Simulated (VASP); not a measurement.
# G0W0 gap of CdS (Hawleyite) against strain

How does the quasiparticle gap of CdS (Hawleyite) follow strain, and does the starting functional get the slope right? The cell is of the zinc-blende type, one of the forms listed for this formula. The start is a cell from a database of measured crystal structures.

Calculated with VASP 6.6.1; PBE; plane waves and PAW (Cd_GW, S_GW), in the first sound run; inputs show where later runs differ.

## 1. Starting point

Symmetry: F-43m, No. 216, cubic system. Conventional cell: a = 5.833 Å, b = 5.833 Å, c = 5.833 Å, α = 90.00°, β = 90.00°, γ = 90.00°. Nearest to Cd lie 4 S at 2.53 Å. S has 4 Cd at 2.53 Å nearest. Farther neighbours and most contacts between anions are not listed.

Coordinates:

```
Cd S
1.0
     0.00000    2.91650    2.91650
     2.91650    0.00000    2.91650
     2.91650    2.91650    0.00000
Cd S
1 1
Direct
  0.00000 0.00000 0.00000
  0.75000 0.75000 0.75000
```

## 2. Ground state

The orbitals come from a self-consistent PBE run with a tight EDIFF and a narrow smearing. KPOINTS_OPT adds the bands along a path, which shows whether the mesh holds the band edges.

Input file INCAR:

```
SYSTEM = CdS
PREC = Accurate
ENCUT = 300
EDIFF = 1E-08
NELM = 100
ISMEAR = 0
SIGMA = 0.01
LREAL = .FALSE.
ALGO = Normal
GGA = PE
NBANDS = 15
LORBIT = 11
LWAVE = .TRUE.
LCHARG = .FALSE.
KPAR = 8
```

Input file POSCAR:

```
CdS
1.0
    0.0000000000      2.9165000000      2.9165000000
    2.9165000000      0.0000000000      2.9165000000
    2.9165000000      2.9165000000      0.0000000000
Cd S
1 1
Direct
    0.0000000000      0.0000000000      0.0000000000
    0.7500000000      0.7500000000      0.7500000000
```

Input file KPOINTS:

```
Automatic mesh
0
Gamma
6 6 6
0 0 0
```

Input file KPOINTS_OPT:

```
Line mode
12
Line-mode
Reciprocal
  0.00000000   0.00000000   0.00000000 GAMMA
  0.50000000   0.00000000   0.50000000 X

  0.50000000   0.00000000   0.50000000 X
  0.50000000   0.25000000   0.75000000 W

  0.50000000   0.25000000   0.75000000 W
  0.37500000   0.37500000   0.75000000 K

  0.37500000   0.37500000   0.75000000 K
  0.00000000   0.00000000   0.00000000 GAMMA

  0.00000000   0.00000000   0.00000000 GAMMA
  0.50000000   0.50000000   0.50000000 L

  0.50000000   0.50000000   0.50000000 L
  0.62500000   0.25000000   0.62500000 U

  0.62500000   0.25000000   0.62500000 U
  0.50000000   0.25000000   0.75000000 W

  0.50000000   0.25000000   0.75000000 W
  0.50000000   0.50000000   0.50000000 L

  0.50000000   0.50000000   0.50000000 L
  0.37500000   0.37500000   0.75000000 K

  0.62500000   0.25000000   0.62500000 U
  0.50000000   0.00000000   0.50000000 X
```

The projector-augmented-wave data sets are Cd_GW and S_GW (PBE family, release 64).

The run is started by

```
$ mpirun -np 8 vasp_std
```

The log of the run:

```text
[banner, memory and clock lines left out]
running    8 mpi-ranks, on    1 nodes
 distrk:  each k-point on    1 cores,    8 groups
 distr:  one band on    1 cores,    1 groups

 POSCAR found type information on POSCAR CdS
 POSCAR found :  2 types and       2 ions
|                                                                             |
|           W    W    AA    RRRRR   N    N  II  N    N   GGGG   !!!           |
|           W    W   A  A   R    R  NN   N  II  NN   N  G    G  !!!           |
|           W    W  A    A  R    R  N N  N  II  N N  N  G       !!!           |
|           W WW W  AAAAAA  RRRRR   N  N N  II  N  N N  G  GGG   !            |
|           WW  WW  A    A  R   R   N   NN  II  N   NN  G    G                |
|           W    W  A    A  R    R  N    N  II  N    N   GGGG   !!!           |
|                                                                             |
|     For optimal performance we recommend to set                             |
|       NCORE = 2 up to number-of-cores-per-socket                            |
|     NCORE specifies how many cores store one orbital (NPAR=cpu/NCORE).      |
|     This setting can greatly improve the performance of VASP for DFT.       |
|     The default, NCORE=1 might be grossly inefficient on modern             |
|     multi-core architectures or massively parallel machines. Do your        |
|     Unfortunately you need to use the default for GW and RPA                |
|     calculations (for HF NCORE is supported but not extensively tested      |
|     yet).                                                                   |
|                                                                             |

 LDA part: xc-table for (Slater+PW92), standard interpolation
 POSCAR, INCAR and KPOINTS ok, starting setup
 FFT: planning ... GRIDC
 FFT: planning ... GRID_SOFT
 FFT: planning ... GRID
 WAVECAR not read
 entering main loop
       N       E                     dE             d eps       ncg     rms          rms(c)
DAV:   1     0.670883385121E+02    0.67088E+02   -0.73565E+03   560   0.764E+02
DAV:   2    -0.347430586628E+01   -0.70563E+02   -0.68372E+02   697   0.233E+02
DAV:   3    -0.665092452904E+01   -0.31766E+01   -0.31701E+01   724   0.471E+01
DAV:   4    -0.670928874177E+01   -0.58364E-01   -0.58347E-01   730   0.528E+00
DAV:   5    -0.671435289153E+01   -0.50641E-02   -0.50641E-02   769   0.128E+00    0.727E+00
DAV:   6    -0.617918505128E+01    0.53517E+00   -0.81338E-01   599   0.118E+01    0.566E+00
DAV:   7    -0.615849550335E+01    0.20690E-01   -0.28845E-01   672   0.374E+00    0.231E+00
DAV:   8    -0.615702093075E+01    0.14746E-02   -0.27473E-02   640   0.197E+00    0.345E-01
DAV:   9    -0.615664135992E+01    0.37957E-03   -0.59188E-03   629   0.108E+00    0.711E-02
DAV:  10    -0.615659029079E+01    0.51069E-04   -0.66456E-04   668   0.295E-01    0.624E-02
DAV:  11    -0.615663917521E+01   -0.48884E-04   -0.24732E-04   607   0.142E-01    0.492E-02
DAV:  12    -0.615663918588E+01   -0.10673E-07   -0.33539E-05   781   0.534E-02    0.218E-02
DAV:  13    -0.615663899589E+01    0.18999E-06   -0.10653E-06   677   0.827E-03    0.186E-02
DAV:  14    -0.615663923275E+01   -0.23686E-06   -0.87386E-06   592   0.187E-02    0.146E-02
DAV:  15    -0.615663878714E+01    0.44561E-06   -0.87260E-07   704   0.756E-03    0.493E-03
DAV:  16    -0.615663872937E+01    0.57770E-07   -0.59762E-08   682   0.175E-03    0.388E-03
DAV:  17    -0.615663857984E+01    0.14953E-06   -0.52385E-08   650   0.152E-03    0.783E-04
DAV:  18    -0.615663854595E+01    0.33896E-07   -0.89287E-09   457   0.731E-04    0.156E-04
DAV:  19    -0.615663854455E+01    0.13924E-08   -0.18690E-09   401   0.561E-04
   1 F= -.61566385E+01 E0= -.61566385E+01  d E =-.149122E-18
 Start KPOINTS_OPT (optional k-point list driver)
k-point batch [1-16\120]
       N       E                     dE             ncg
DAV:   1     0.179420089453E+03   -0.49983E+04      560
DAV:   2    -0.907747106527E+03   -0.10872E+04      683
DAV:   3    -0.955248519502E+03   -0.47501E+02      741
DAV:   4    -0.956744386404E+03   -0.14959E+01      750
DAV:   5    -0.956781015060E+03   -0.36629E-01      772
DAV:   6    -0.956781155792E+03   -0.14073E-03      695
DAV:   7    -0.956781159267E+03   -0.34756E-05      749
DAV:   8    -0.956781159359E+03   -0.91619E-07      726
DAV:   9    -0.956781159364E+03   -0.54195E-08      502
[...]
k-point batch [113-120\120]
       N       E                     dE             ncg
DAV:   1     0.379900460801E+04   -0.38947E+04      304
DAV:   2     0.331235093440E+04   -0.48665E+03      352
DAV:   3     0.329066355760E+04   -0.21687E+02      372
DAV:   4     0.329039631404E+04   -0.26724E+00      368
DAV:   5     0.329037788579E+04   -0.18428E-01      370
DAV:   6     0.329037781802E+04   -0.67775E-04      376
DAV:   7     0.329037781536E+04   -0.26599E-05      354
DAV:   8     0.329037781531E+04   -0.54951E-07      400
DAV:   9     0.329037781530E+04   -0.17853E-08      234
 writing wavefunctions
```

Wall time 2.8 s (8 MPI ranks of Intel Xeon 6975P-C (Granite Rapids), shared host); peak memory 1.1 GiB; 19 s of CPU time.

The logs omit lines about the potential files and the build; timing stands in the text.

From OUTCAR (step 2):

```text
ion  position               nearest neighbor table
   1  0.000  0.000  0.000-   2 2.53   2 2.53   2 2.53   2 2.53
   2  0.750  0.750  0.750-   1 2.53   1 2.53   1 2.53   1 2.53

  LATTYP: Found a face centered cubic cell.
 ALAT       =     5.8330000000

 Subroutine GETGRP returns: Found 24 space group operations
 (whereof 24 operations were pure point group operations)

The static configuration has the point symmetry T_d .

 Found     16 irreducible k-points:

   k-points           NKPTS =     16   k-points in BZ     NKDIM =     16   number of bands    NBANDS=     15

   dimension x,y,z NGX =    24 NGY =   24 NGZ =   24
   dimension x,y,z NGXF=    48 NGYF=   48 NGZF=   48

   ENCUT  =  300.0 eV  22.05 Ry    4.70 a.u.   5.82  5.82  5.82*2*pi/ulx,y,z

   NELECT =      18.0000    total number of electrons

 k-points in reciprocal lattice and weights: Automatic mesh
   0.00000000  0.00000000  0.00000000       0.005
   0.16666667  0.00000000  0.00000000       0.037
   0.33333333  0.00000000  0.00000000       0.037
   0.50000000  0.00000000  0.00000000       0.019
   0.16666667  0.16666667  0.00000000       0.028
   0.33333333  0.16666667  0.00000000       0.111
   0.50000000  0.16666667  0.00000000       0.111
  -0.33333333  0.16666667  0.00000000       0.111
  -0.16666667  0.16666667  0.00000000       0.056
[...]
-0.33333333  0.33333333  0.16666667       0.111
  -0.33333333  0.50000000  0.16666667       0.056

 average (electrostatic) potential at core
       1 -68.5813       2 -91.1218

 E-fermi :   2.7151

 k-point     1 :       0.0000    0.0000    0.0000
  band No.  band energies     occupation
    ...
      5      -4.5718      2.00000
      6      -4.5718      2.00000
      7       2.6569      2.00000
      8       2.6569      2.00000
      9       2.6569      2.00000
     10       3.7921      0.00000
     11       9.1888      0.00000
     12       9.1888      0.00000
     13       9.1888      0.00000
     14      14.0797      0.00000
    ...

 k-point     2 :       0.1667    0.0000    0.0000
  band No.  band energies     occupation
    ...
      5      -4.5725      2.00000
      6      -4.5725      2.00000
      7       1.1483      2.00000
      8       2.4516      2.00000
      9       2.4517      2.00000
     10       4.9554      0.00000
     11       8.8439      0.00000
     12       9.5029      0.00000
     13       9.5029      0.00000
     14      13.3032      0.00000
    ...

 k-point     3 :       0.3333    0.0000    0.0000
  band No.  band energies     occupation
    ...
      5      -4.5551      2.00000
      6      -4.5551      2.00000
      7      -0.7475      2.00000
      8       2.0783      2.00000
      9       2.0783      2.00000
     10       5.6255      0.00000
     11       9.3649      0.00000
     12       9.7313      0.00000
     13       9.7313      0.00000
     14      13.6413      0.00000
    ...

  Total        0.7941726      0.7941726      0.7941726      0.0000000      0.0000000     -0.0000000
  in kB       25.6454032     25.6454032     25.6454032      0.0000000      0.0000000     -0.0000000
  external PRESSURE =      25.6454032 kB  Pullay stress =       0.0000000 kB

  energy-cutoff  :      300.00
  volume of cell :       49.62
      direct lattice vectors                 reciprocal lattice vectors
     0.000000000  2.916500000  2.916500000    -0.171438368  0.171438368  0.171438368
     2.916500000  0.000000000  2.916500000     0.171438368 -0.171438368  0.171438368
     2.916500000  2.916500000  0.000000000     0.171438368  0.171438368 -0.171438368

 POSITION                                       TOTAL-FORCE (eV/Angst)
 -----------------------------------------------------------------------------------
      0.00000      0.00000      0.00000        -0.000000     -0.000000     -0.000000
      4.37475      4.37475      4.37475         0.000000      0.000000      0.000000
 -----------------------------------------------------------------------------------
    total drift:                               -0.000002     -0.000002     -0.000002

  FREE ENERGIE OF THE ION-ELECTRON SYSTEM (eV)
  ---------------------------------------------------
  free  energy   TOTEN  =        -6.1566385446 eV

  energy  without entropy=       -6.1566385446  energy(sigma->0) =       -6.15663854

 total charge
# of ion       s       p       d       f       tot
--------------------------------------------------
    1        0.495   0.425   9.704   0.024  10.648
    2        1.316   2.375   0.025   0.000   3.716
--------------------------------------------------
tot          1.811   2.800   9.728   0.024  14.364

[... 3 further parts left out ...]
```

This step gave:

```
free energy (TOTEN)               : -6.157 eV
Fermi energy                      : 2.715 eV
pressure                          : 2.565 GPa
least gap on mesh and path        : 1.135 eV
least direct gap on mesh and path : 1.135 eV
```

The highest empty bands on the path are converged less tightly, to about 0.1 eV. Electronic bands along the path, in eV, zero at the valence-band top; v1 is the highest filled band, c1 the lowest empty one:

```
          point     v4     v3     v2     v1    c1    c2    c3     c4
              Γ  -7.23   0.00   0.00   0.00  1.14  6.53  6.53   6.53
0.55 of the way  -7.18  -2.54  -1.15  -1.15  3.73  4.68  8.32   8.37
              X  -6.78  -3.95  -1.88  -1.88  3.56  4.35  9.19  10.76
0.45 of the way  -6.70  -3.93  -2.05  -2.01  4.15  4.75  8.74   9.15
              W  -6.60  -3.90  -2.27  -2.19  5.41  5.43  7.22   8.04
0.45 of the way  -6.62  -3.92  -2.44  -1.85  4.82  5.45  7.70   8.41
              K  -6.65  -3.94  -2.53  -1.53  4.24  5.44  8.48   9.01
0.45 of the way  -7.14  -2.99  -1.56  -0.51  3.81  6.19  6.62   7.37
              Γ  -7.23   0.00   0.00   0.00  1.14  6.53  6.53   6.53
0.55 of the way  -7.22  -2.75  -0.45  -0.45  2.85  6.36  7.06   7.06
              L  -6.85  -4.40  -0.75  -0.75  3.01  7.00  7.00   7.45
0.45 of the way  -6.77  -4.21  -1.64  -1.01  3.94  6.03  7.60   7.69
              U  -6.65  -3.94  -2.53  -1.53  4.24  5.44  8.48   9.01
0.55 of the way  -6.62  -3.92  -2.44  -1.85  4.82  5.45  7.70   8.41
              W  -6.60  -3.90  -2.27  -2.19  5.41  5.43  7.22   8.04
0.55 of the way  -6.75  -4.16  -1.80  -1.14  4.20  5.90  7.25   8.18
              L  -6.85  -4.40  -0.75  -0.75  3.01  7.00  7.00   7.45
0.45 of the way  -6.77  -4.21  -1.64  -1.01  3.94  6.03  7.60   7.69
              K  -6.65  -3.94  -2.53  -1.53  4.24  5.44  8.48   9.01
      jump to U  -6.65  -3.94  -2.53  -1.53  4.24  5.44  8.48   9.01
0.45 of the way  -6.72  -3.94  -2.19  -1.77  3.89  4.71  8.89   9.91
              X  -6.78  -3.95  -1.88  -1.88  3.56  4.35  9.19  10.76
```

Of the projections kept (Cd, S), the largest for each band there; the rest of the weight can lie on other orbitals:

```
point       v4       v3      v2      v1       c1       c2       c3       c4
    Γ  Cd 1.00   S 0.76  S 0.76  S 0.76  Cd 0.57  Cd 0.74  Cd 0.74  Cd 0.74
    X  Cd 0.93  Cd 0.57  S 0.74  S 0.74  Cd 0.69  Cd 0.68   S 0.74  Cd 0.55
    W  Cd 0.92  Cd 0.52  S 0.73  S 0.67  Cd 0.53   S 0.58  Cd 0.66   S 0.59
    K  Cd 0.93  Cd 0.52  S 0.68  S 0.74  Cd 0.68   S 0.52   S 0.71  Cd 0.52
    Γ  Cd 1.00   S 0.76  S 0.76  S 0.76  Cd 0.57  Cd 0.74  Cd 0.74  Cd 0.74
    L  Cd 0.95   S 0.55  S 0.75  S 0.75  Cd 0.67  Cd 0.67  Cd 0.67   S 0.74
```

The cell has a gap of 1.14 eV on mesh and path and a pressure of +2.6 GPa, which holds the misfit of the given cell and coordinates with this functional, and any error of cutoff, mesh and data sets. Spin-orbit coupling is left out, which can shift or reorder these edges.

## 3. Empty bands

ALGO = Exact makes the empty bands from the converged ground state in one step. LOPTICS writes the k-derivatives of the orbitals (WAVEDER), which give the long-wavelength limit of the screening.

Input file INCAR:

```
SYSTEM = CdS
PREC = Accurate
ENCUT = 300
ISMEAR = 0
SIGMA = 0.01
LREAL = .FALSE.
GGA = PE
NBANDS = 208
ALGO = Exact
NELM = 1
LWAVE = .TRUE.
LCHARG = .FALSE.
LOPTICS = .TRUE.
NEDOS = 1000
CSHIFT = 0.1
```

POSCAR is that of step 2.

KPOINTS is that of step 2.

The run is started by

```
$ mpirun -np 8 vasp_std
```

The log of the run:

```text
[banner, memory and clock lines left out]
running    8 mpi-ranks, on    1 nodes
 distrk:  each k-point on    8 cores,    1 groups
 distr:  one band on    1 cores,    8 groups

 POSCAR found type information on POSCAR CdS
 POSCAR found :  2 types and       2 ions
 [... a notice as in an earlier step ...]

 LDA part: xc-table for (Slater+PW92), standard interpolation
 found WAVECAR, reading the header
  number of bands has changed, file:    15 present:   208
  trying to continue reading WAVECAR, but it might fail
 POSCAR, INCAR and KPOINTS ok, starting setup
 FFT: planning ... GRIDC
 FFT: planning ... GRID_SOFT
 FFT: planning ... GRID
 reading WAVECAR
 random initialization beyond band           15
 the WAVECAR file was read successfully
 initial charge from wavefunction
 entering main loop
       N       E                     dE             d eps       ncg     rms          rms(c)
DIA:   1    -0.615663853638E+01   -0.61566E+01    0.00000E+00     0   0.000E+00
   1 F= -.61566385E+01 E0= -.61566385E+01  d E =-.630807E-48
 writing wavefunctions
 optical routines
 imaginary and real dielectric function
 recalculating local potential from charge density
 direction            1
 direction            2
 direction            3
```

Wall time 2.4 s (8 MPI ranks); peak memory 1.1 GiB; 14 s of CPU time.

From OUTCAR (step 3):

```text
The static configuration has the point symmetry T_d .

 Found     16 irreducible k-points:

   k-points           NKPTS =     16   k-points in BZ     NKDIM =     16   number of bands    NBANDS=    208

   NELECT =      18.0000    total number of electrons

 E-fermi :   2.7576

 k-point     1 :       0.0000    0.0000    0.0000
  band No.  band energies     occupation
    ...
      5      -4.5718      2.00000
      6      -4.5718      2.00000
      7       2.6569      2.00000
      8       2.6569      2.00000
      9       2.6569      2.00000
     10       3.7921      0.00000
     11       9.1887      0.00000
     12       9.1887      0.00000
     13       9.1888      0.00000
     14      14.0797      0.00000
    ...

 k-point     2 :       0.1667    0.0000    0.0000
  band No.  band energies     occupation
    ...
      5      -4.5725      2.00000
      6      -4.5725      2.00000
      7       1.1482      2.00000
      8       2.4516      2.00000
      9       2.4516      2.00000
     10       4.9554      0.00000
     11       8.8439      0.00000
     12       9.5029      0.00000
     13       9.5029      0.00000
     14      13.3032      0.00000
    ...

  Total        0.7944211      0.7944211      0.7944211      0.0000000      0.0000000      0.0000000
  in kB       25.6534282     25.6534282     25.6534282      0.0000000      0.0000000      0.0000000
  external PRESSURE =      25.6534282 kB  Pullay stress =       0.0000000 kB

  FREE ENERGIE OF THE ION-ELECTRON SYSTEM (eV)
  ---------------------------------------------------
  free  energy   TOTEN  =        -6.1566385364 eV

  energy  without entropy=       -6.1566385364  energy(sigma->0) =       -6.15663854

 plasma frequency squared (from intraband transitions) (eV^2)
  --------------------------------------------------------------------------------------
       0.000      -0.000       0.000
      -0.000       0.000      -0.000
       0.000      -0.000       0.000

[... 9 parts as in an earlier step ...]

[... 4 further parts left out ...]
```

The gap is read on the k-mesh alone, so it is an upper bound where the band edges lie off the mesh.

Numbers from this step:

| Quantity | Value |
| --- | --- |
| gap on the k-mesh | 1.135 eV |
| least direct gap on the k-mesh | 1.135 eV |

WAVECAR now holds 208 bands for 18 electrons. Its independent-particle dielectric tensor has xx, yy, zz = 7.7, 7.7, 7.7 on this mesh, which isn't tested for convergence in mesh or bands and lacks local fields.

(Part 1 of 4 ends here.)

[Lines on the potential files, build, host, timing and source positions are cut from VASP's logs without a mark.]

[Logs are printed without paths, hosts, clocks, repeated set-up lines and the standing remarks that a program may print on its own settings, such as how far it seeks lower states.]

[Hosts, paths, dates, database ids (printed as entryN), source tags and the programs' standing remarks are cut or masked in the printed files.]

[Pressures printed for these runs are not shown converged in the cutoff: they can be off by several GPa and have the wrong sign.]

[In band tables of VASP the shares of atoms and orbitals are scaled to a sum of 1 inside the atoms' spheres.]
